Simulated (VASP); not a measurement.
A run of VASP 6.6.1:

INCAR

```
  PREC = Accurate
  ENCUT = 520
  EDIFF = 1E-6
  ISMEAR = -1
  SIGMA = 0.36
  LREAL = Auto
  LASPH = True
  NELM = 100
  ALGO = Fast
  ISIF = 2
  LWAVE = False
  LCHARG = True
  LELF = True
  LVHAR = True
  NBANDS = 82
```

KPOINTS

```
regular mesh
0
Gamma
  2 2 1
```

POSCAR

```
Y2AlSi2
1.0
    8.3279720000      0.0000000000      0.0000000000
    0.0000000000      5.9097750000      0.0000000000
    0.0000000000      0.0000000000      8.9068170000
Y Al Si
8 4 8
Direct
    0.2240521462      0.0937260725      0.3020495425
   -0.0576010582      0.6077557944      0.2073580270
    0.6434699828      0.0026058522      0.3123787095
    0.4515745250      0.5369239946      0.2649319055
    0.4398189619      0.6363355627      0.7550845605
    0.2246525325      0.0106941466      0.7793244208
    0.0054394996      0.5858767889      0.7901588188
    0.7925699078      0.1107317960      0.7343813171
   -0.0368156857      0.0176318049      0.0576973794
    0.4421124375     -0.1430172892      0.0379260066
    0.2157668157      0.6230186428      0.4717959289
    0.7431821337      0.5933220808      0.5448635579
    0.3596673956      0.2869483187      0.0164705304
   -0.0619118316      0.3026172739      0.5337147940
    0.7222886917      0.3210782136      0.0658933489
    0.4783637601      0.2747312715      0.5447961937
    0.4368170306      0.8986636547      0.5390253331
    0.1732714759      0.7096378458      0.0411482576
   -0.0080451759      0.9573122496      0.5321991010
    0.7135470676      0.7209580737     -0.0006175045
```

Potentials or basis: VASP PAW LDA potentials, release 64 (Y_sv, Al, Si).

Command:

```sh
$ cat potpaw_LDA.64/Y_sv/POTCAR potpaw_LDA.64/Al/POTCAR potpaw_LDA.64/Si/POTCAR > POTCAR
$ mpirun -np 1 vasp_std > vasp.out
```

Hardware: 1 thread of AMD EPYC 9R45 (Zen 5), with other jobs on the host.

Problem. Estimate the wall time of this run.

Solution. Wall time 7.7 min on 1 thread of AMD EPYC 9R45 (Zen 5) (shared host), peak memory 0.42 GiB. Counts: scf iterations 47, k points 4.
